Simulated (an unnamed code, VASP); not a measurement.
## MgSe in two plane-wave programs

Aim: how closely do two programs agree when they are given the same cell, functional and k mesh?

Method: plane waves, with VASP 6.6.1 beside it; relaxation of cell and atoms at PBE, in the unnamed code.

The database entry behind the starting cell differs from later determinations by our own check (0.1 to 0.3 % short, probably kX units), so it need not match the best structure at ambient conditions.

### 1. The structure

The structure is cubic, space group Fm-3m (No. 225). The conventional cell has a = 5.505 Å, b = 5.505 Å, c = 5.505 Å, α = 90.00°, β = 90.00°, γ = 90.00°. Se has 6 Mg at 2.75 Å nearest. Mg has 6 Se at 2.75 Å nearest. Farther neighbours and most contacts between anions are not listed.

Structure file:

```cif
data_structure
_symmetry_space_group_name_H-M 'Fm-3m'
_symmetry_Int_Tables_number 225
_cell_length_a 5.5050
_cell_length_b 5.5050
_cell_length_c 5.5050
_cell_angle_alpha 90.000
_cell_angle_beta 90.000
_cell_angle_gamma 90.000
_cell_volume 166.83
loop_
_atom_site_label
_atom_site_type_symbol
_atom_site_symmetry_multiplicity
_atom_site_Wyckoff_symbol
_atom_site_fract_x
_atom_site_fract_y
_atom_site_fract_z
_atom_site_occupancy
Se1 Se 4 b 0.50000 0.00000 0.00000 1
Mg1 Mg 4 a 0.00000 0.00000 0.00000 1
```

### 2. The unnamed code: relaxation of cell and atoms, PBE

The unnamed code runs on its default PAW (the set named soft_2) files.

The relaxed volume is the usual yardstick between codes: its relative difference is about their pressure difference at one cell divided by the bulk modulus.

The input, input.yaml:

```yaml
crystal:
  lattice:
    - [0.0, 2.7524869036, 2.7524869036]
    - [2.7524869036, 0.0, 2.7524869036]
    - [2.7524869036, 2.7524869036, 0.0]
  atoms:
    - { symbol: Se, position: [0.5, 0.5, 0.5] }
    - { symbol: Mg, position: [0.0, 0.0, 0.0] }
hamiltonian:
  xc: pbe
  pseudopotentials: { kind: paw }
kpoints:
  mp_grid: { grid: [8, 8, 8] }
scf:
  occupations: { method: gaussian, width: 0.03 }
relax:
  f_tol: 0.01
  max_steps: 60
  cell: { stress_tol: 0.05 }
output:
  forces: true
  stress: true
```

The run is started by

```
$ dft run input.yaml --threads 4 --pin off --max-ram 9216MiB --backend cpu --events-out ev --progress --plain --runs-dir out
```

Numbers of over 12 decimals in the logs are rounded to 6 here.

Output:

```text
Engine: dft, aarch64-unknown-linux-gnu
Pseudopotentials: kind: paw
Pseudopotential: Se, paw, valence charge 16, recommended cutoff 420 eV (normal), Se.paw
Pseudopotential: Mg, paw, valence charge 10, recommended cutoff 420 eV (normal), Mg.paw
Functional definition: PBE
  parameter kappa = 0.804
  parameter beta = 0.066725
  exchange = pbe_x(kappa = kappa, mu = beta*pi^2/3)
  correlation = pbe_c(beta = beta)
Crystal: 2 atoms, lattice volume = 41.707 Å³
Basis set: ecut = 420 eV, 869 PW (Γ), exchange–correlation on 54×54×54 points (8 copies of the dense FFT grid, shifted against one another)
Bands: 17, of which v1, the nominal top of the filled ones, is band 13 counted from 1 (12 counted from 0)
Symmetry: 48 space group operations
Space group: Fm-3m (ITA 225), of the structure as read, at distance tolerance 3.5e-5 Å
k-points: 29 of 512
Non-local potential: Se, projectors of the file, l = 0: 2, l = 1: 2, l = 2: 3, l = 3: 1
Non-local potential: Mg, projectors of the file, l = 0: 3, l = 1: 2, l = 2: 1
PAW form: soft (Blöchl's): semilocal exchange-correlation on the pseudo side does not see the compensation charge
PAW one-centre angular grid: Se, 590 points (default); XC on 64 Gauss nodes
PAW one-centre angular grid: Mg, 110 points (default); XC on 64 Gauss nodes
Initial density: superposition of atomic densities (neutral atoms: chi_scale 0, normalization atom), corrected by the library's trained network
Initial wavefunctions: pseudopotential atomic-orbital guess
Functional: x = pbe(κ = 0.804, μ = 0.219515), c = pbe(β = 0.066725)
SCF iter   1: F=—  HF=-7395.363601 eV  |F-HF|=—  |Δ(HF+E_count)|=         —  Δρ=7.21e-4  dr2=2.66e-4  ethr=1.77e-3  ⟨swp⟩=5.9  Hψ=2370  notcnv=0
preconditioner: auto → none  [insulator: Δε(μ)=1.754 eV  Ē_g=11.098 eV  σ=0.030 eV  W_gap=1.00  n_scr=14 (ndim 8)  ℏωp=16.3 eV  f_vac=0.000  D(μ)=0.00/eV (n_scr^D=0)  ε∞_Penn≈3.1]
SCF iter   2: F=—  HF=-7395.363334 eV  |F-HF|=—  |Δ(HF+E_count)|=   2.66e-4  Δρ=5.29e-4  dr2=1.87e-4  ethr=1.02e-6  ⟨swp⟩=2.9  Hψ=1132  notcnv=0
SCF iter   3: F=—  HF=-7395.363332 eV  |F-HF|=—  |Δ(HF+E_count)|=   2.52e-6  Δρ=3.35e-4  dr2=6.41e-5  ethr=7.18e-7  ⟨swp⟩=3.0  Hψ=814  notcnv=0
SCF iter   4: F=—  HF=-7395.363314 eV  |F-HF|=—  |Δ(HF+E_count)|=   1.75e-5  Δρ=9.86e-5  dr2=4.34e-6  ethr=2.47e-7  ⟨swp⟩=2.6  Hψ=767  notcnv=0
SCF iter   5: F=—  HF=-7395.363313 eV  |F-HF|=—  |Δ(HF+E_count)|=   1.03e-6  Δρ=1.93e-5  dr2=1.49e-7  ethr=1.67e-8  ⟨swp⟩=2.0  Hψ=591  notcnv=0
SCF iter   6: F=-7395.363313 eV  HF=-7395.363313 eV  |F-HF|=1.13e-8  |Δ(HF+E_count)|=   1.19e-8  Δρ=4.39e-6  dr2=1.23e-8  ethr=3.85e-10  ⟨swp⟩=4.0  Hψ=1595  notcnv=0
SCF 1 converged in 6 iterations: F = -7395.363313 eV  dr2 = 1.23e-8
  greatest PAW one-centre occupation: 1.000 electrons in one spin orbital (limit 2), on the Mg atom at site 1 (counted from 0), in its partial waves of l = 0
relax step   1: F+E_penalty+E_count = -7395.36331341 eV  Δ(F+E_penalty+E_count) = +0.000e0 eV  max|allowed force component| = 8.250e-30 eV/Å  Δτ_max = 0.0000 Å  P = +0.111 GPa  Ω = 41.707 Å³  (6 SCF iters, dr2 threshold 1.00e-7 eV, accepted)
[...]
relax step   2: F+E_penalty+E_count = -7395.36333365 eV  Δ(F+E_penalty+E_count) = -2.024e-5 eV  max|allowed force component| = 3.872e-29 eV/Å  Δτ_max = 0.0000 Å  P = -0.031 GPa  Ω = 41.804 Å³  energy of the carried Pulay correction = -4.036e-6 eV  (4 SCF iters, dr2 threshold 3.09e-8 eV, accepted)
[...]
relax step   3: F+E_penalty+E_count = -7395.36333629 eV  Δ(F+E_penalty+E_count) = -2.646e-6 eV  max|allowed force component| = 2.038e-29 eV/Å  Δτ_max = 0.0000 Å  P = -0.031 GPa  Ω = 41.804 Å³  stress off target by 3.14e-2 GPa  SCF on the basis re-selected at this cell (its energy is not comparable with the rows above)  (6 SCF iters)
basis re-selected at this cell: Δ(F+E_penalty+E_count) = -2.646e-6 eV, ΔP = -0.000 GPa vs the last step (what re-selecting the basis moved, of the pressure what is left beyond the Pulay correction that the steps carried, after the strain that the cell walked since its last selection, with what the two solves' SCF thresholds leave and, on support functions, any second-order correction that the steps lacked; it is no m [...]
SCF converged after 6 iterations
Free energy (F): -7395.363336 eV
Harris-Foulkes:  -7395.363336 eV  (|F-HF|=0.00e0)
Internal energy: -7395.363336 eV  (E = F + TS)
E sigma→0 (E₀):  -7395.363336 eV
Fermi energy:    8.244020 eV
--- Per-component energies (eV) ---
  E_band       = -710.529546
  E_kinetic    = 196.308693
  E_local      = -3867.641642  (includes V_loc(G=0)·N_el)
  E_nonlocal   = -501.425183
  E_hartree    = 1704.282050
  E_xc         = -134.473668
  E_vxc        = -137.312393  (∫ρ·V_xc dr)
  E_paw        = -2203.629890  (= ΣΔE_a)
  E_vpaw       = 190.977391  (= ΣTr[D̂ρ^β])
  E_aug_tail   = -0.000603  (compensation charges beyond the density's cutoff)
  E_ewald      = -2588.783094
  E_smearing   = -0.000000  (= −TS)
  E_closure    = 0.000000  (closes the sum)
  Σ components = -7395.363336   (vs F -7395.363336, Δ=0.00e0)
--- Forces (eV/Å), atoms counted from 1 ---
  atom   1  Se     0.00000000    -0.00000000    -0.00000000
  atom   2  Mg    -0.00000000     0.00000000    -0.00000000
  max |Σ_I F_I| component: 4.02e-29 eV/Å
--- Stress (GPa, compression-positive) ---
       -0.031351      -0.000000      -0.000000
       -0.000000      -0.031351      -0.000000
       -0.000000      -0.000000      -0.031351
  P = ⅓ Tr σ = -0.0314 GPa (-0.314 kbar)
--- Relaxed structure (2 steps of the walk, 2 accepted, 1 SCFs on fresh bases) ---
  F+E_penalty+E_count = -7395.36333629 eV   max|allowed force component| = 2.038e-29 eV/Å   (the final SCF, on the basis selected at the relaxed cell)
  cell:  # Å, volume = 41.8045 Å³
    - [0, 2.754636, 2.754636]
    - [2.754636, 0, 2.754636]
    - [2.754636, 2.754636, 0]
  atoms:
    - { symbol: Se, position: [0.500000, 0.500000, 0.500000] }
    - { symbol: Mg, position: [0, 0, 0] }
```

Elapsed: 2 s, on 4 threads of Arm Neoverse N1, shared host; peak memory 0.32 GiB.

### 3. VASP: relaxation of cell and atoms, PBE

The same cell, functional, mesh and smearing now go to VASP, with its own data sets and cutoff.

Lines of VASP's logs that name or quote its potential files are left out.

The input, INCAR:

```
SYSTEM = MgSe
PREC = Accurate
ENCUT = 450
EDIFF = 1E-06
NELM = 100
ISMEAR = 0
SIGMA = 0.03
LREAL = .FALSE.
ALGO = Normal
GGA = PE
NBANDS = 10
LORBIT = 11
LWAVE = .FALSE.
LCHARG = .FALSE.
KPAR = 4
IBRION = 2
NSW = 50
ISIF = 3
EDIFFG = -0.006
```

The input, POSCAR:

```
MgSe
1.0
    0.0000000000      2.7524869036      2.7524869036
    2.7524869036      0.0000000000      2.7524869036
    2.7524869036      2.7524869036      0.0000000000
Se Mg
1 1
Direct
    0.5000000000      0.5000000000      0.5000000000
    0.0000000000      0.0000000000      0.0000000000
```

The input, KPOINTS:

```
Automatic mesh
0
Gamma
8 8 8
0 0 0
```

PAW data sets: Se and Mg (PBE family, release 64).

The run is started by

```
$ mpirun -np 4 vasp_std
```

Output:

```text
[banner, memory and clock lines left out]
running    4 mpi-ranks, on    1 nodes
 distrk:  each k-point on    1 cores,    4 groups
 distr:  one band on    1 cores,    1 groups

 POSCAR found type information on POSCAR SeMg
 POSCAR found :  2 types and       2 ions
 LDA part: xc-table for (Slater+PW92), standard interpolation
 POSCAR, INCAR and KPOINTS ok, starting setup
 FFT: planning ... GRIDC
 FFT: planning ... GRID_SOFT
 FFT: planning ... GRID
 WAVECAR not read
 entering main loop
       N       E                     dE             d eps       ncg     rms          rms(c)
DAV:   1     0.231852381241E+02    0.23185E+02   -0.32956E+03   588   0.567E+02
DAV:   2    -0.636824322481E+01   -0.29553E+02   -0.28353E+02   760   0.971E+01
DAV:   3    -0.779488888004E+01   -0.14266E+01   -0.14252E+01   730   0.236E+01
DAV:   4    -0.780184465697E+01   -0.69558E-02   -0.69554E-02   672   0.191E+00
DAV:   5    -0.780188205887E+01   -0.37402E-04   -0.37402E-04   664   0.139E-01    0.294E+00
DAV:   6    -0.753443840726E+01    0.26744E+00   -0.49770E-01   620   0.281E+00    0.185E+00
DAV:   7    -0.749098779246E+01    0.43451E-01   -0.21748E-01   638   0.199E+00    0.933E-01
DAV:   8    -0.749040381930E+01    0.58397E-03   -0.10494E-02   630   0.586E-01    0.248E-01
DAV:   9    -0.749030271276E+01    0.10111E-03   -0.29250E-04   658   0.977E-02    0.127E-01
DAV:  10    -0.749031174816E+01   -0.90354E-05   -0.17732E-04   664   0.598E-02    0.267E-02
DAV:  11    -0.749030778459E+01    0.39636E-05   -0.22750E-05   614   0.207E-02    0.713E-03
DAV:  12    -0.749030804541E+01   -0.26083E-06   -0.81697E-07   406   0.552E-03
   1 F= -.74903080E+01 E0= -.74903080E+01  d E =-.749031E+01
 curvature:   0.00 expect dE= 0.000E+00 dE for cont linesearch  0.000E+00
 trial: gam= 0.00000 g(F)=  0.970E-63 g(S)=  0.264E-05 ort = 0.000E+00 (trialstep = 0.100E+01)
 search vector abs. value=  0.264E-05
 reached required accuracy - stopping structural energy minimisation
```

From OUTCAR (step 3):

```text
ion  position               nearest neighbor table
   1  0.500  0.500  0.500-   2 2.75   2 2.75   2 2.75   2 2.75   2 2.75   2 2.75
   2  0.000  0.000  0.000-   1 2.75   1 2.75   1 2.75   1 2.75   1 2.75   1 2.75

  LATTYP: Found a face centered cubic cell.
 ALAT       =     5.5049738072

 Subroutine GETGRP returns: Found 48 space group operations
 (whereof 48 operations were pure point group operations)

The static configuration has the point symmetry O_h .

 Found     29 irreducible k-points:

   k-points           NKPTS =     29   k-points in BZ     NKDIM =     29   number of bands    NBANDS=     10

   dimension x,y,z NGX =    28 NGY =   28 NGZ =   28
   dimension x,y,z NGXF=    56 NGYF=   56 NGZF=   56

   ENCUT  =  450.0 eV  33.07 Ry    5.75 a.u.   6.73  6.73  6.73*2*pi/ulx,y,z

   NELECT =       8.0000    total number of electrons

 k-points in reciprocal lattice and weights: Automatic mesh
   0.00000000  0.00000000  0.00000000       0.002
   0.12500000  0.00000000  0.00000000       0.016
   0.25000000  0.00000000  0.00000000       0.016
   0.37500000  0.00000000  0.00000000       0.016
   0.50000000  0.00000000  0.00000000       0.008
   0.12500000  0.12500000  0.00000000       0.012
   0.25000000  0.12500000  0.00000000       0.047
   0.37500000  0.12500000  0.00000000       0.047
   0.50000000  0.12500000  0.00000000       0.047
[...]
-0.37500000  0.50000000  0.12500000       0.023
  -0.25000000  0.50000000  0.25000000       0.012

 average (electrostatic) potential at core
       1 -53.9201       2 -38.3110

 E-fermi :   3.1818

 k-point     1 :       0.0000    0.0000    0.0000
  band No.  band energies     occupation
      1      -9.8012      2.00000
      2       2.9822      2.00000
      3       2.9822      2.00000
      4       2.9822      2.00000
      5       5.3841      0.00000
      6      10.4035      0.00000
      7      10.4035      0.00000
      8      10.4035      0.00000
      9      12.8987      0.00000
    ...

 k-point     2 :       0.1250    0.0000    0.0000
  band No.  band energies     occupation
      1      -9.6752      2.00000
      2       1.7825      2.00000
      3       2.8875      2.00000
      4       2.8875      2.00000
      5       6.3607      0.00000
      6      10.0696      0.00000
      7      10.6108      0.00000
      8      10.6108      0.00000
      9      11.8771      0.00000
    ...

 k-point     3 :       0.2500    0.0000    0.0000
  band No.  band energies     occupation
      1      -9.3389      2.00000
      2       0.0442      2.00000
      3       2.6817      2.00000
      4       2.6817      2.00000
      5       7.0034      0.00000
      6      10.0097      0.00000
      7      10.0097      0.00000
      8      10.5955      0.00000
      9      12.5064      0.00000
    ...

  Total       -0.0060424     -0.0060424     -0.0060424      0.0000000      0.0000000     -0.0000000
  in kB       -0.2321210     -0.2321210     -0.2321210      0.0000000      0.0000000     -0.0000000
  external PRESSURE =      -0.2321210 kB  Pullay stress =       0.0000000 kB

  energy-cutoff  :      450.00
  volume of cell :       41.71
      direct lattice vectors                 reciprocal lattice vectors
     0.000000000  2.752486904  2.752486904    -0.181653907  0.181653907  0.181653907
     2.752486904  0.000000000  2.752486904     0.181653907 -0.181653907  0.181653907
     2.752486904  2.752486904  0.000000000     0.181653907  0.181653907 -0.181653907

 POSITION                                       TOTAL-FORCE (eV/Angst)
 -----------------------------------------------------------------------------------
      2.75249      2.75249      2.75249         0.000000      0.000000     -0.000000
      0.00000      0.00000      0.00000        -0.000000     -0.000000      0.000000
 -----------------------------------------------------------------------------------
    total drift:                                0.000000      0.000000      0.000000

  FREE ENERGIE OF THE ION-ELECTRON SYSTEM (eV)
  ---------------------------------------------------
  free  energy   TOTEN  =        -7.4903080454 eV

  energy  without entropy=       -7.4903080454  energy(sigma->0) =       -7.49030805

 reached required accuracy - stopping structural energy minimisation

 total charge
# of ion       s       p       d       tot
------------------------------------------
    1        1.435   2.490   0.011   3.936
    2        0.140   0.116   0.032   0.287
--------------------------------------------------
tot          1.574   2.606   0.043   4.223

[... 3 further parts left out ...]
```

### 4. Differences

Known differences besides the PAW data sets themselves: both relaxations stop at a tolerance, which leaves soft axes loose, and VASP keeps its plane-wave basis; the data sets hold 26 valence electrons in the unnamed code (default PAW (the set named soft_2) files) and 8 in VASP; the cutoff is 420 eV in the unnamed code and 450 eV in VASP; VASP leaves aspherical gradient terms in its spheres out (LASPH is not set), the unnamed code keeps them; the unnamed code adds a Pulay correction to the stress that steers its cell, VASP none. Total energies have different zeros and are not compared.

The two programs side by side:

| quantity | unnamed code | VASP | difference |
| --- | --- | --- | --- |
| volume (Å³) | 41.80 | 41.71 | +0.23 % |
| edge a after relaxation, in the typed setting (Å) | 3.896 | 3.893 | +0.08 % |

The walks stopped with -0.03 GPa left in the unnamed code and -0.02 GPa in VASP; each walk ends within a tolerance, so the volume difference is uncertain by about these residues over the bulk modulus, most in soft cells.

### 5. Results

| Quantity | Value |
| --- | --- |
| difference in volume (relaxation of cell and atoms, PBE) | 0.23 % |

**Reading.** The difference in volume is 0.23 % (relaxation of cell and atoms, PBE), within the 1.2 % picked in this series as the mark of a large difference, as far as the stopping tolerances let one tell. Differences of this kind measure data sets and numerical settings, not the functional's error against experiment.

[Lines on the potential files, build, host, timing and source positions are cut from VASP's logs without a mark.]

[Logs are printed without paths, hosts, clocks, repeated set-up lines and the standing remarks that a program may print on its own settings, such as how far it seeks lower states.]

[Hosts, paths, dates, database ids (printed as entryN), source tags and the programs' standing remarks are cut or masked in the printed files.]
